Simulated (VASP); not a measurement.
**A VASP study of InSe (r2SCAN): structure first, properties next**

Aim: relax InSe, then compute properties on the relaxed cell. The steps: full relaxation (r2SCAN), second relaxation, single point with fields (r2SCAN), bands along the symmetry lines (r2SCAN), density of states (r2SCAN) and vibrations at Γ (r2SCAN). The start is a cell from a database of measured crystal structures.

Calculated with VASP 6.6.1; r2SCAN; plane waves and PAW (In_d, Se).

Most raw output is cut from this account.

The database entry behind the starting cell differs from later determinations by our own check (c about 1.5 % long), so it need not match the best structure at ambient conditions.

### 1. Set-up

Before any relaxation, the start is as follows. Symmetry: R3m, No. 160, trigonal system. The conventional cell has a = 4.000 Å, b = 4.000 Å, c = 25.320 Å, α = 90.00°, β = 90.00°, γ = 120.00°. Nearest to In lie 3 Se at 2.64 Å and 1 In at 2.82 Å. In has 3 Se at 2.63 Å and 1 In at 2.82 Å nearest. Nearest to Se lie 3 In at 2.64 Å. Nearest to Se lie 3 In at 2.63 Å. Farther neighbours and most contacts between anions are not listed.

### 2. Full relaxation (r2SCAN)

Properties are meant for the cell that this level of theory prefers, so cell and atoms are relaxed first (ISIF = 3) until forces and stress are small; EDIFFG sets the threshold. r2SCAN adds the kinetic-energy density, costs more than a GGA and is run with LASPH.

Contents of INCAR:

```
SYSTEM = InSe
PREC = Accurate
ENCUT = 400
EDIFF = 1E-06
NELM = 100
ISMEAR = 0
SIGMA = 0.05
LREAL = .FALSE.
ALGO = Normal
METAGGA = R2SCAN
LASPH = .TRUE.
NBANDS = 25
LORBIT = 11
LWAVE = .FALSE.
LCHARG = .FALSE.
KPAR = 4
IBRION = 2
NSW = 60
ISIF = 3
EDIFFG = -0.01
```

Contents of POSCAR:

```
InSe
1.0
   -4.0000000000      0.0000000000      0.0000000000
    2.0000000000     -3.4641016152      0.0000000000
    2.0000000000      1.1547005384      8.4400000000
In Se
2 2
Direct
    0.0000000000      0.0000000000      0.0000000000
    0.2228000000      0.1114000000      0.3342000000
    0.2330000000      0.6165000000      0.8495000000
    0.6562000000      0.8281000000      0.4843000000
```

Contents of KPOINTS:

```
Automatic mesh
0
Gamma
7 7 7
0 0 0
```

Potentials, in the order of the species: In_d and Se (PBE family, release 64).

Command:

```console
mpirun -np 4 vasp_std
```

Wall time 12 min (4 MPI ranks of Intel Xeon 6975P-C (Granite Rapids), shared host); peak memory 0.98 GiB; 35 min of CPU time.

The gap is read on the k-mesh alone, so it is an upper bound where the band edges lie off the mesh. The bonds form layers, held to each other by dispersion, which r2SCAN holds only at short range, so the spacing between them may come out too wide. The PAW data sets were made with PBE, which is usual practice but a small mismatch for other functionals. The run keeps the 6 symmetry operations of its start, so it cannot find a distortion of lower symmetry.

Step by step:

| step | energy less that of the first step (eV) | largest force (eV/Å) | pressure (GPa) | volume (Å³) |
| --- | --- | --- | --- | --- |
| 1 | 0.0000 | 0.2458 | 1.12 | 116.95 |
| 2 | -0.0076 | 0.2639 | -0.64 | 120.45 |
| 3 | -0.0110 | 0.1620 | -0.02 | 119.16 |
| 4 | -0.0133 | 0.1195 | 0.02 | 119.33 |
| 5 | -0.0143 | 0.0074 | 0.17 | 119.82 |
| 6 | -0.0149 | 0.0455 | 0.11 | 119.64 |
| 7 | -0.0161 | 0.0554 | 0.01 | 120.21 |
| 8 | -0.0166 | 0.1114 | -0.10 | 120.83 |
| 9 | -0.0178 | 0.0923 | -0.07 | 120.94 |
| 10 | -0.0200 | 0.0428 | 0.02 | 121.29 |
| 11 | -0.0203 | 0.0740 | 0.22 | 121.96 |
| 12 | -0.0209 | 0.0218 | 0.12 | 121.66 |
| 13 | -0.0209 | 0.0387 | -0.14 | 122.54 |
| 14 | -0.0210 | 0.0240 | -0.02 | 122.10 |
| 15 | -0.0210 | 0.0240 | 0.00 | 122.06 |
| 16 | -0.0210 | 0.0261 | 0.00 | 122.08 |
| 17 | -0.0210 | 0.0281 | -0.01 | 122.09 |
| 18 | -0.0211 | 0.0226 | 0.01 | 122.22 |
| 19 | -0.0211 | 0.0071 | -0.01 | 122.18 |
| 20 | -0.0211 | 0.0093 | -0.02 | 122.17 |
| 21 | -0.0211 | 0.0112 | 0.06 | 122.09 |
| 22 | -0.0211 | 0.0061 | 0.03 | 122.13 |

| conventional cell, symmetrised | before | after | change |
| --- | --- | --- | --- |
| a (Å) | 4.000 | 4.041 | +1.0 % |
| b (Å) | 4.000 | 4.041 | +1.0 % |
| c (Å) | 25.320 | 25.905 | +2.3 % |
| volume (Å³/atom) | 29.24 | 30.53 | +4.4 % |

The atoms that moved most (Å, as changes of fractional coordinates times the final cell):

| atom | dx | dy | dz | length |
| --- | --- | --- | --- | --- |
| Se3 | 0.000 | 0.000 | 0.082 | 0.082 |
| Se4 | 0.000 | 0.000 | -0.080 | 0.080 |
| In2 | 0.000 | 0.000 | -0.045 | 0.045 |
| In1 | 0.000 | 0.000 | 0.043 | 0.043 |

Final coordinates:

```cif
data_structure
_symmetry_space_group_name_H-M 'P 1'
_symmetry_Int_Tables_number 1
_cell_length_a 4.0413
_cell_length_b 4.0413
_cell_length_c 8.9446
_cell_angle_alpha 90.000
_cell_angle_beta 103.056
_cell_angle_gamma 120.000
_cell_volume 122.13
loop_
_atom_site_label
_atom_site_type_symbol
_atom_site_fract_x
_atom_site_fract_y
_atom_site_fract_z
_atom_site_occupancy
In1 In 0.00332 0.00166 0.00497 1
In2 In 0.21935 0.10968 0.32903 1
Se3 Se 0.23930 0.61965 0.85895 1
Se4 Se 0.65003 0.82502 0.47505 1
```

Numbers from this step:

| Quantity | Value |
| --- | --- |
| electrons | 38 |
| bands | 25 |
| irreducible k-points | 44 |
| symmetry operations | 6 |
| free energy (TOTEN) | -76.4731 eV |
| Fermi energy | 3.503 eV |
| pressure | 0.02647 GPa |
| metallic | no |
| valence top at k | 0, 0, 0.4286 |
| conduction bottom at k | 0, 0, 0.4286 |
| least direct gap at k | 0, 0, 0.4286 |
| SCF cycles over all ionic steps | 145 |
| gap on the k-mesh | 1.075 eV |
| least direct gap on the k-mesh | 1.075 eV |

It ends with a largest force of 0.006 eV/Å and a pressure of 0.03 GPa. The volume lies +4.4 % from that of the database's start.

### 3. Second relaxation

The basis stayed that of the start cell while the cell moved. A rerun from the cell reached resets it; the error of the finite cutoff stays.

INCAR is that of step 2.

Contents of POSCAR:

```
InSe
1.0
   -4.0412973901      0.0000000000      0.0000000000
    2.0206486950     -3.4998662041      0.0000000000
    2.0206486950      1.1666220680      8.6349556800
In Se
2 2
Direct
    0.0033163438      0.0016581719      0.0049745157
    0.2193503846      0.1096751923      0.3290255769
    0.2393029135      0.6196514567      0.8589543702
    0.6500303581      0.8250151791      0.4750455372
```

KPOINTS is that of step 2.

Command:

```console
mpirun -np 4 vasp_std
```

Wall time 1.8 min (4 MPI ranks); peak memory 1 GiB.

Little changed from the start: no atom moved by 0.005 Å and no cell edge by 0.1 %.

Numbers from this step:

| Property | Result |
| --- | --- |
| free energy (TOTEN) | -76.4761 eV |
| Fermi energy | 3.492 eV |
| pressure | -0.004725 GPa |
| SCF cycles over all ionic steps | 24 |
| gap on the k-mesh | 1.071 eV |
| least direct gap on the k-mesh | 1.071 eV |

It ends with a largest force of 0.009 eV/Å and a pressure of 0.00 GPa. The volume moved by only 0.11 %, so the volume is settled.

### 4. Single point with fields (r2SCAN)

A single point on the relaxed cell gives a clean self-consistent state, with density, ELF and potential written out.

Edit INCAR of step 3 so:

```diff
@@ -14,7 +14,5 @@
 LWAVE = .FALSE.
-LCHARG = .FALSE.
-KPAR = 4
-IBRION = 2
-NSW = 60
-ISIF = 3
-EDIFFG = -0.01
+LCHARG = .TRUE.
+ISIF = 2
+LELF = .TRUE.
+LVHAR = .TRUE.
```

Contents of POSCAR:

```
InSe
1.0
   -4.0429437086      0.0000000000      0.0000000000
    2.0214718543     -3.5012919578      0.0000000000
    2.0214718543      1.1670973192      8.6376086649
In Se
2 2
Direct
    0.0033235315      0.0016617657      0.0049852972
    0.2193435622      0.1096717811      0.3290153433
    0.2393032511      0.6196516255      0.8589548765
    0.6500296553      0.8250148277      0.4750444829
```

KPOINTS is that of step 3.

Command:

```console
mpirun -np 4 vasp_std
```

The job ended after 62 s (4 MPI ranks; peak memory 0.65 GiB; 3.3 min of CPU time).

This step gave:

```yaml
scf_cycles: 13
bands: 28
fermi_energy: 3.505 eV
pressure: -0.001686 GPa
```

Valence electrons inside each PAW sphere by angular momentum. Sphere charges, by row:

| atom | s (e) | p (e) | d (e) | tot (e) |
| --- | --- | --- | --- | --- |
| In1 | 0.848 | 0.689 | 9.884 | 11.42 |
| In2 | 0.848 | 0.689 | 9.884 | 11.42 |
| Se3 | 1.466 | 2.385 | 0.022 | 3.874 |
| Se4 | 1.466 | 2.386 | 0.022 | 3.874 |

Electrostatic potential energy in the ac plane of the conventional cell at fractional y = 0.000, with atoms of In and Se within 0.2 Å of it. With pseudopotentials it is smooth inside the atoms' cores, unlike the true potential.

Ten even steps from '0' (-51 eV) to '9' (5 eV), each cell a mean:
```
23478999998632
99999999999999
99999999999999
44689999999754
32378999998622
99999888899999
99999999999999
99999988899999
33589999998743
33489999999633
99999999999999
99999999999999
99999988899999
99999888899999
99999999999999
99999988899999
99999888899999
99999999999999
99999999999999
99999999999999
34689999998754
00168999998300
77899999999887
01268999998410
```
Columns run along a (4.0 Å; values clipped at the 3rd and 97th percentile), rows up along c (25.9 Å), edges of the conventional cell, whose origin can differ from the input's. Atoms in or near the plane, at fractional coordinates: In at (0.00, 0.00), In at (0.00, 0.11), Se at (0.00, 0.62), Se at (0.00, 0.83).

ELF in the ac plane of the conventional cell at fractional y = 0.000, with atoms of In and Se within 0.2 Å of it. It is the smooth field of the valence electrons, not physical close to the nuclei.

Values, 24 rows by 14 columns, each cell a mean:
```
0.14 0.17 0.22 0.27 0.38 0.53 0.61 0.62 0.58 0.48 0.33 0.25 0.20 0.15
0.07 0.08 0.12 0.25 0.46 0.61 0.69 0.70 0.66 0.56 0.37 0.19 0.10 0.08
0.37 0.33 0.25 0.15 0.09 0.11 0.15 0.17 0.13 0.09 0.11 0.19 0.28 0.35
0.84 0.86 0.86 0.79 0.59 0.30 0.08 0.04 0.15 0.42 0.70 0.83 0.87 0.86
0.62 0.72 0.81 0.79 0.63 0.37 0.19 0.15 0.25 0.48 0.72 0.81 0.78 0.67
0.46 0.44 0.40 0.33 0.25 0.23 0.24 0.24 0.23 0.23 0.29 0.37 0.42 0.45
0.03 0.03 0.05 0.12 0.24 0.36 0.43 0.45 0.41 0.32 0.18 0.08 0.04 0.03
0.34 0.33 0.30 0.26 0.23 0.24 0.26 0.27 0.25 0.23 0.24 0.27 0.31 0.33
0.66 0.73 0.79 0.74 0.56 0.34 0.19 0.16 0.23 0.42 0.66 0.78 0.77 0.70
0.77 0.83 0.86 0.82 0.65 0.36 0.11 0.06 0.19 0.48 0.75 0.85 0.85 0.80
0.54 0.49 0.39 0.26 0.13 0.08 0.09 0.09 0.08 0.09 0.18 0.32 0.44 0.52
0.01 0.02 0.06 0.18 0.38 0.55 0.66 0.68 0.62 0.49 0.29 0.11 0.04 0.01
0.02 0.04 0.12 0.28 0.46 0.57 0.62 0.64 0.61 0.53 0.39 0.20 0.08 0.03
0.02 0.04 0.08 0.16 0.22 0.24 0.24 0.25 0.24 0.23 0.19 0.12 0.06 0.03
0.02 0.03 0.06 0.15 0.26 0.34 0.37 0.38 0.36 0.31 0.22 0.11 0.05 0.02
0.02 0.03 0.07 0.15 0.21 0.24 0.24 0.25 0.24 0.23 0.19 0.12 0.06 0.03
0.02 0.04 0.12 0.26 0.41 0.49 0.54 0.54 0.52 0.47 0.35 0.19 0.08 0.03
0.01 0.03 0.09 0.25 0.46 0.61 0.69 0.71 0.67 0.56 0.36 0.16 0.05 0.01
0.00 0.01 0.01 0.03 0.07 0.10 0.13 0.14 0.12 0.09 0.05 0.02 0.01 0.01
0.05 0.06 0.10 0.22 0.40 0.53 0.60 0.62 0.58 0.49 0.32 0.17 0.08 0.06
0.17 0.19 0.22 0.29 0.44 0.59 0.65 0.66 0.63 0.54 0.36 0.26 0.21 0.18
0.08 0.11 0.22 0.29 0.24 0.23 0.23 0.23 0.23 0.23 0.26 0.28 0.17 0.08
0.45 0.46 0.47 0.46 0.38 0.19 0.06 0.04 0.10 0.27 0.43 0.47 0.46 0.45
0.14 0.16 0.25 0.30 0.25 0.20 0.16 0.16 0.18 0.22 0.27 0.30 0.21 0.14
```
Columns run along a (4.0 Å), rows up along c (25.9 Å), edges of the conventional cell, whose origin can differ from the input's. Atoms in or near the plane, at fractional coordinates: In at (0.00, 0.00), In at (0.00, 0.11), Se at (0.00, 0.62), Se at (0.00, 0.83).

Valence density in the ac plane of the conventional cell at fractional y = 0.000, with atoms of In and Se within 0.2 Å of it. It is the smooth field of the valence electrons, not physical close to the nuclei.

Ten steps, logarithmic in the rise over the least value, from '0' (0.01 × 1e0 e/Å³) to '9' (7.83 × 1e0 e/Å³), each cell a mean:
```
87532222223468
11111222221111
11000000000011
44432100012444
34443221223444
22222222222222
00001111110000
11111222211111
44443222223444
44432100113444
21110000000111
00001222211000
00012333322100
00011223221100
00001111110000
00011222221000
00012333322100
00011222221000
00000000000000
00011122211100
76432233222356
99742111123589
43321000011234
98642111113579
```
Columns run along a (4.0 Å), rows up along c (25.9 Å), edges of the conventional cell, whose origin can differ from the input's. Atoms in or near the plane, at fractional coordinates: In at (0.00, 0.00), In at (0.00, 0.11), Se at (0.00, 0.62), Se at (0.00, 0.83).

In this run the pressure is 0.00 GPa, small enough to go on.

### 5. Bands along the symmetry lines (r2SCAN)

The mesh alone shows little of the dispersion and can miss band extrema, so KPOINTS_OPT adds a path through the symmetry points after the self-consistent cycle.

Contents of INCAR:

```
SYSTEM = InSe
PREC = Accurate
ENCUT = 400
EDIFF = 1E-06
NELM = 100
ISMEAR = 0
SIGMA = 0.05
LREAL = .FALSE.
ALGO = Normal
METAGGA = R2SCAN
LASPH = .TRUE.
NBANDS = 33
LORBIT = 11
LWAVE = .FALSE.
LCHARG = .FALSE.
KPAR = 4
```

POSCAR is that of step 4.

KPOINTS is that of step 4.

Contents of KPOINTS_OPT:

```
Line mode
16
Line-mode
Reciprocal
  0.00000000   0.00000000   0.00000000 GAMMA
  0.00000000  -0.50000000   0.00000000 L

  0.00000000  -0.50000000   0.00000000 L
 -0.35767587  -0.32116207   0.17883793 B1

 -0.32116207  -0.32116207  -0.17883793 B
  0.00000000   0.00000000  -0.50000000 Z

  0.00000000   0.00000000  -0.50000000 Z
  0.00000000   0.00000000   0.00000000 GAMMA

  0.00000000   0.00000000   0.00000000 GAMMA
 -0.33941897  -0.33941897   0.33941897 X

 -0.33941897  -0.32116207   0.00000000 Q
 -0.50000000   0.00000000   0.00000000 F

 -0.50000000   0.00000000   0.00000000 F
 -0.48174310   0.00000000  -0.17883793 P1

 -0.48174310   0.00000000  -0.17883793 P1
  0.00000000   0.00000000  -0.50000000 Z

  0.00000000  -0.50000000   0.00000000 L
  0.00000000  -0.48174310  -0.33941897 P
```

Command:

```console
mpirun -np 4 vasp_std
```

Run time: 3.1 min. Hardware: 4 MPI ranks; peak memory 1.2 GiB; 10 min of CPU time.

Spin-orbit coupling is off here; with elements this heavy it splits and shifts levels by tenths of an eV or more. The cell is typed on its shortest vectors, so the axes of tensors and the coordinates of k-points follow the printed cell and not the standard setting.

This step gave:

- bands: 33
- Fermi energy: 3.539 eV
- pressure: -0.006270 GPa
- least gap on mesh and path: 0.8832 eV
- least direct gap on mesh and path: 0.8832 eV
- valence top at k: 0, 0, -0.5
- conduction bottom at k: 0, 0, -0.5
- least direct gap at k: 0, 0, -0.5

Electronic bands along the path, in eV, zero at the valence-band top; v1 is the highest filled band, c1 the lowest empty one:

| point | v4 | v3 | v2 | v1 | c1 | c2 | c3 | c4 |
| --- | --- | --- | --- | --- | --- | --- | --- | --- |
| Γ | -1.28 | -1.28 | -1.25 | -1.25 | 1.88 | 2.55 | 4.69 | 4.69 |
| 0.47 of the way | -2.03 | -1.80 | -1.73 | -0.89 | 2.47 | 2.62 | 4.53 | 4.72 |
| L | -2.28 | -2.28 | -2.23 | -1.63 | 1.63 | 2.28 | 4.12 | 4.39 |
| 0.47 of the way | -3.12 | -2.81 | -2.03 | -1.56 | 2.22 | 2.68 | 3.88 | 4.77 |
| B1 | -3.59 | -2.46 | -2.13 | -1.74 | 2.11 | 2.85 | 3.79 | 4.90 |
| jump to B | -3.59 | -2.46 | -2.13 | -1.74 | 2.11 | 2.85 | 3.79 | 4.90 |
| 0.47 of the way | -2.91 | -2.51 | -2.20 | -0.71 | 2.80 | 3.00 | 4.37 | 4.92 |
| Z | -1.35 | -1.17 | -1.17 | 0.00 | 0.88 | 2.58 | 4.63 | 4.63 |
| 0.53 of the way | -1.32 | -1.20 | -1.20 | -0.77 | 1.53 | 2.57 | 4.66 | 4.66 |
| Γ | -1.28 | -1.28 | -1.25 | -1.25 | 1.88 | 2.55 | 4.69 | 4.69 |
| 0.53 of the way | -2.55 | -2.42 | -1.89 | -0.92 | 2.61 | 2.82 | 3.82 | 5.08 |
| X | -3.61 | -2.49 | -2.12 | -1.72 | 2.13 | 2.80 | 3.80 | 4.89 |
| jump to Q | -3.61 | -2.49 | -2.12 | -1.72 | 2.13 | 2.80 | 3.80 | 4.89 |
| 0.47 of the way | -2.95 | -2.55 | -2.33 | -1.57 | 2.16 | 2.48 | 4.10 | 4.69 |
| F | -2.49 | -2.45 | -2.08 | -1.48 | 1.66 | 2.24 | 3.81 | 4.12 |
| 0.47 of the way | -2.48 | -2.45 | -2.09 | -1.50 | 1.70 | 2.21 | 3.82 | 4.15 |
| P1 | -2.43 | -2.43 | -2.11 | -1.57 | 1.83 | 2.11 | 3.87 | 4.25 |
| 0.47 of the way | -2.97 | -1.97 | -1.70 | -0.57 | 2.40 | 2.73 | 4.47 | 4.70 |
| Z | -1.35 | -1.17 | -1.17 | 0.00 | 0.88 | 2.58 | 4.63 | 4.63 |
| jump to L | -2.28 | -2.28 | -2.23 | -1.63 | 1.63 | 2.28 | 4.12 | 4.39 |
| 0.47 of the way | -2.36 | -2.27 | -2.19 | -1.64 | 1.76 | 2.16 | 4.02 | 4.39 |
| P | -2.43 | -2.43 | -2.11 | -1.57 | 1.83 | 2.11 | 3.87 | 4.25 |

Of the projections kept (In, Se), the largest for each band there; the rest of the weight can lie on other orbitals:

| point | v4 | v3 | v2 | v1 | c1 | c2 | c3 | c4 |
| --- | --- | --- | --- | --- | --- | --- | --- | --- |
| Γ | Se 0.86 | Se 0.86 | Se 0.84 | Se 0.84 | Se 0.59 | In 0.72 | In 0.84 | In 0.84 |
| L | Se 0.75 | Se 0.79 | Se 0.76 | Se 0.55 | In 0.57 | In 0.58 | In 0.65 | In 0.68 |
| B1 | Se 0.73 | Se 0.79 | Se 0.78 | In 0.58 | In 0.56 | In 0.61 | Se 0.52 | In 0.54 |
| B | Se 0.73 | Se 0.79 | Se 0.78 | In 0.58 | In 0.56 | In 0.61 | Se 0.52 | In 0.54 |
| Z | Se 0.85 | Se 0.86 | Se 0.86 | Se 0.76 | In 0.52 | In 0.68 | In 0.84 | In 0.84 |
| Γ | Se 0.86 | Se 0.86 | Se 0.84 | Se 0.84 | Se 0.59 | In 0.72 | In 0.84 | In 0.84 |

The path lowers the gap by 0.19 eV against the mesh alone, so a band edge lies off the mesh.

### 6. Density of states (r2SCAN)

Here the states are counted by energy and projected on the atoms. The mesh is finer than in the run before.

Edit INCAR of step 5 so:

```diff
@@ -5,3 +5,3 @@
 NELM = 100
-ISMEAR = 0
+ISMEAR = -5
 SIGMA = 0.05
@@ -16 +16,2 @@
 KPAR = 4
+NEDOS = 2001
```

POSCAR is that of step 5.

Contents of KPOINTS:

```
Automatic mesh
0
Gamma
10 10 10
0 0 0
```

Command:

```console
mpirun -np 4 vasp_std
```

The job ended after 2.8 min (4 MPI ranks; peak memory 1.5 GiB).

Numbers from this step:

```
irreducible k-points           : 116
free energy (TOTEN)            : -76.4775 eV
Fermi energy                   : 3.381 eV
pressure                       : -0.01168 GPa
valence top at k               : 0, 0, 0.5
conduction bottom at k         : 0, 0, 0.5
least direct gap at k          : 0, 0, 0.5
gap on the k-mesh              : 0.8833 eV
least direct gap on the k-mesh : 0.8833 eV
```

The density of states has structure finer than the step of the table below, so its rows give means over 1 eV, whole bins alone (the curve runs from -12.0 to 7.01 eV). Peaks (eV: height): total -6.2: 5.48, -6.0: 5.98, -2.0: 6.12, 4.9: 8.62; Se p -3.5: 1.51, -2.0: 2.77, -1.6: 1.58, 4.9: 1.02; In p -1.6: 0.685, 4.3: 1.10, 4.9: 2.00, 6.2: 0.643; In s -6.2: 2.39, -6.0: 2.33, -5.4: 1.12, 2.8: 1.07; Se s -6.0: 0.425, -4.0: 0.0692, 2.4: 0.118, 4.3: 0.136.

States under -12.0 eV and over 7.0 eV are left out. The density of states by energy, zero at the valence-band top; means over each step; values in states/eV/cell:

| energy (eV) | total | Se p | In p | In s | Se s |
| --- | --- | --- | --- | --- | --- |
| -7 | 0 | 0 | 0 | 0 | 0 |
| -6 | 2.18 | 0.294 | 0.0466 | 0.871 | 0.0885 |
| -5 | 1.28 | 0.326 | 0.0530 | 0.356 | 0.0298 |
| -4 | 1.06 | 0.310 | 0.0800 | 0.150 | 0.0371 |
| -3 | 3.33 | 1.23 | 0.389 | 0.0621 | 0.0231 |
| -2 | 4.28 | 1.87 | 0.442 | 0.0603 | 0.0223 |
| -1 | 1.74 | 0.645 | 0.270 | 0.0715 | 0.00594 |
| 0 | 0.171 | 0.0729 | 0.0209 | 0.00530 | 9.0e-4 |
| 1 | 0.0166 | 0.00353 | 2.7e-4 | 0.00424 | 0.00185 |
| 2 | 2.21 | 0.426 | 0.152 | 0.379 | 0.0600 |
| 3 | 1.78 | 0.331 | 0.171 | 0.373 | 0.0386 |
| 4 | 2.30 | 0.204 | 0.500 | 0.0570 | 0.0636 |
| 5 | 3.45 | 0.394 | 0.806 | 0.111 | 0.0339 |
| 6 | 1.30 | 0.0928 | 0.353 | 0.0267 | 0.0221 |

The gap on this mesh is 0.88 eV. In the top eV of the valence band the largest shares in the PAW spheres are Se p 39 % and In p 14 %; in the lowest eV of the conduction band, Se p 18 %, In s 18 % and Se s 6 %. The rest lies in smaller channels or between the spheres.

### 7. Vibrations at Γ (r2SCAN)

Zone-centre modes test whether the atoms sit at a minimum within this cell. IBRION = 6 takes the force constants from differences of forces between displaced cells, so the forces must be tight.

Contents of INCAR:

```
SYSTEM = InSe
PREC = Accurate
ENCUT = 400
EDIFF = 1E-08
NELM = 100
ISMEAR = 0
SIGMA = 0.05
LREAL = .FALSE.
ALGO = Normal
METAGGA = R2SCAN
LASPH = .TRUE.
NBANDS = 25
LORBIT = 11
LWAVE = .FALSE.
LCHARG = .FALSE.
KPAR = 4
IBRION = 6
NFREE = 2
POTIM = 0.015
ISIF = 2
NSW = 1
```

POSCAR is that of step 6.

Contents of KPOINTS:

```
Automatic mesh
0
Gamma
13 13 13
0 0 0
```

Command:

```console
mpirun -np 4 vasp_std
```

It took 2.3 h on 4 MPI ranks.

The run was stopped at its time limit, by a STOPCAR file.

More ranks or a longer limit would be the way on.

### 8. Summary of results

```yaml
relaxed_volume: 30.57 Å³/atom
relaxed_conventional_cell_a_b_c: 4.043, 4.043, 25.913 Å; angles 90.0, 90.0, 120.0°
space_group_after_relaxing_within_0p02_a: R3m (No. 160)
band_gap: 0.883 eV, direct
gap_among_the_points_of_the_dos_mesh_alone_an_upper_bound: 0.883 eV
```

With r2SCAN, InSe relaxes to 30.57 Å³/atom in space group R3m (held by the symmetry of the run) and has a direct gap of 0.883 eV. Against the listed cell the volume lies +4.6 % (a +1.1 %, c +2.3 %). Not obtained: vibrations at Γ (r2SCAN), because the run hit its time limit. Bands along the symmetry lines (r2SCAN): The path shows a direct gap of 0.88 eV (valence top at Z, conduction bottom at Z). Spin-orbit coupling is left out, and with elements this heavy it would split and shift bands near the edges, and it can change the kind of a small gap. The bonds form layers, and without a dispersion term the spacing between them, and what depends on it, is unreliable. No search among competing phases was made, and a listed structure need not be the one stable at ambient conditions. All values are for a static lattice at zero temperature.

[Lines on the potential files, build, host, timing and source positions are cut from VASP's logs without a mark.]

[Logs are printed without paths, hosts, clocks, repeated set-up lines and the standing remarks that a program may print on its own settings, such as how far it seeks lower states.]

[Hosts, paths, dates, database ids (printed as entryN), source tags and the programs' standing remarks are cut or masked in the printed files.]

[A measured line is paired with the nearest computed mode of its activity, which favours agreement.]

[In band tables of VASP the shares of atoms and orbitals are scaled to a sum of 1 inside the atoms' spheres.]
